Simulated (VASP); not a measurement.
A run of VASP 6.6.1:

The input INCAR:

```
PREC = Accurate ; ENCUT = 520
EDIFF = 1E-6 ; ISMEAR = 0
SIGMA = 0.1 ; LREAL = F
LASPH = T ; NELM = 100
ALGO = Fast ; ISIF = 2
LWAVE = F ; LCHARG = T
GGA = PE ; LELF = T
LVHAR = T ; NBANDS = 57
```

KPOINTS

```
Automatic mesh
0
Gamma
  2 2 2
```

Contents of POSCAR:

```
La4Si3Ir4
1.0
    6.4223620000      0.0000000000      0.0000000000
    0.0000000000      6.4223620000      0.0000000000
    0.0000000000      0.0000000000      6.4223620000
La Ir Si
4 4 3
Direct
    0.1565923877      0.1462166100      0.1453099343
    0.3543559208      0.8544887379      0.6456280415
    0.6460472019      0.3546491151      0.8433308493
    0.8546905329      0.6567233364      0.3539641646
    0.4538084275      0.3437837979      0.4089481409
    0.0974572906      0.5975964918      0.9025684008
    0.8435575572      0.0910249220      0.5461012631
    0.5910931212      0.9540790444      0.1565472329
    0.8238571728     -0.1315383655      0.8546375928
    0.3683868957      0.6456531102      0.1761733456
    0.1454469555      0.3239094900      0.6317169602
```

Potentials or basis: VASP PAW PBE potentials, release 64 (La, Ir, Si).

The run is started by

```bash
$ cat potpaw_PBE.64/La/POTCAR potpaw_PBE.64/Ir/POTCAR potpaw_PBE.64/Si/POTCAR > POTCAR
$ mpirun -np 1 vasp_std > vasp.out
```

Hardware: 1 thread of AMD EPYC 9R14 (Zen 4), with other jobs on the host.

Task: How long does it take, and how much memory?

Result: It took 8.2 min on 1 thread of AMD EPYC 9R14 (Zen 4), on a shared host, peak memory 0.38 GiB. Counts: scf iterations 57, k points 8.
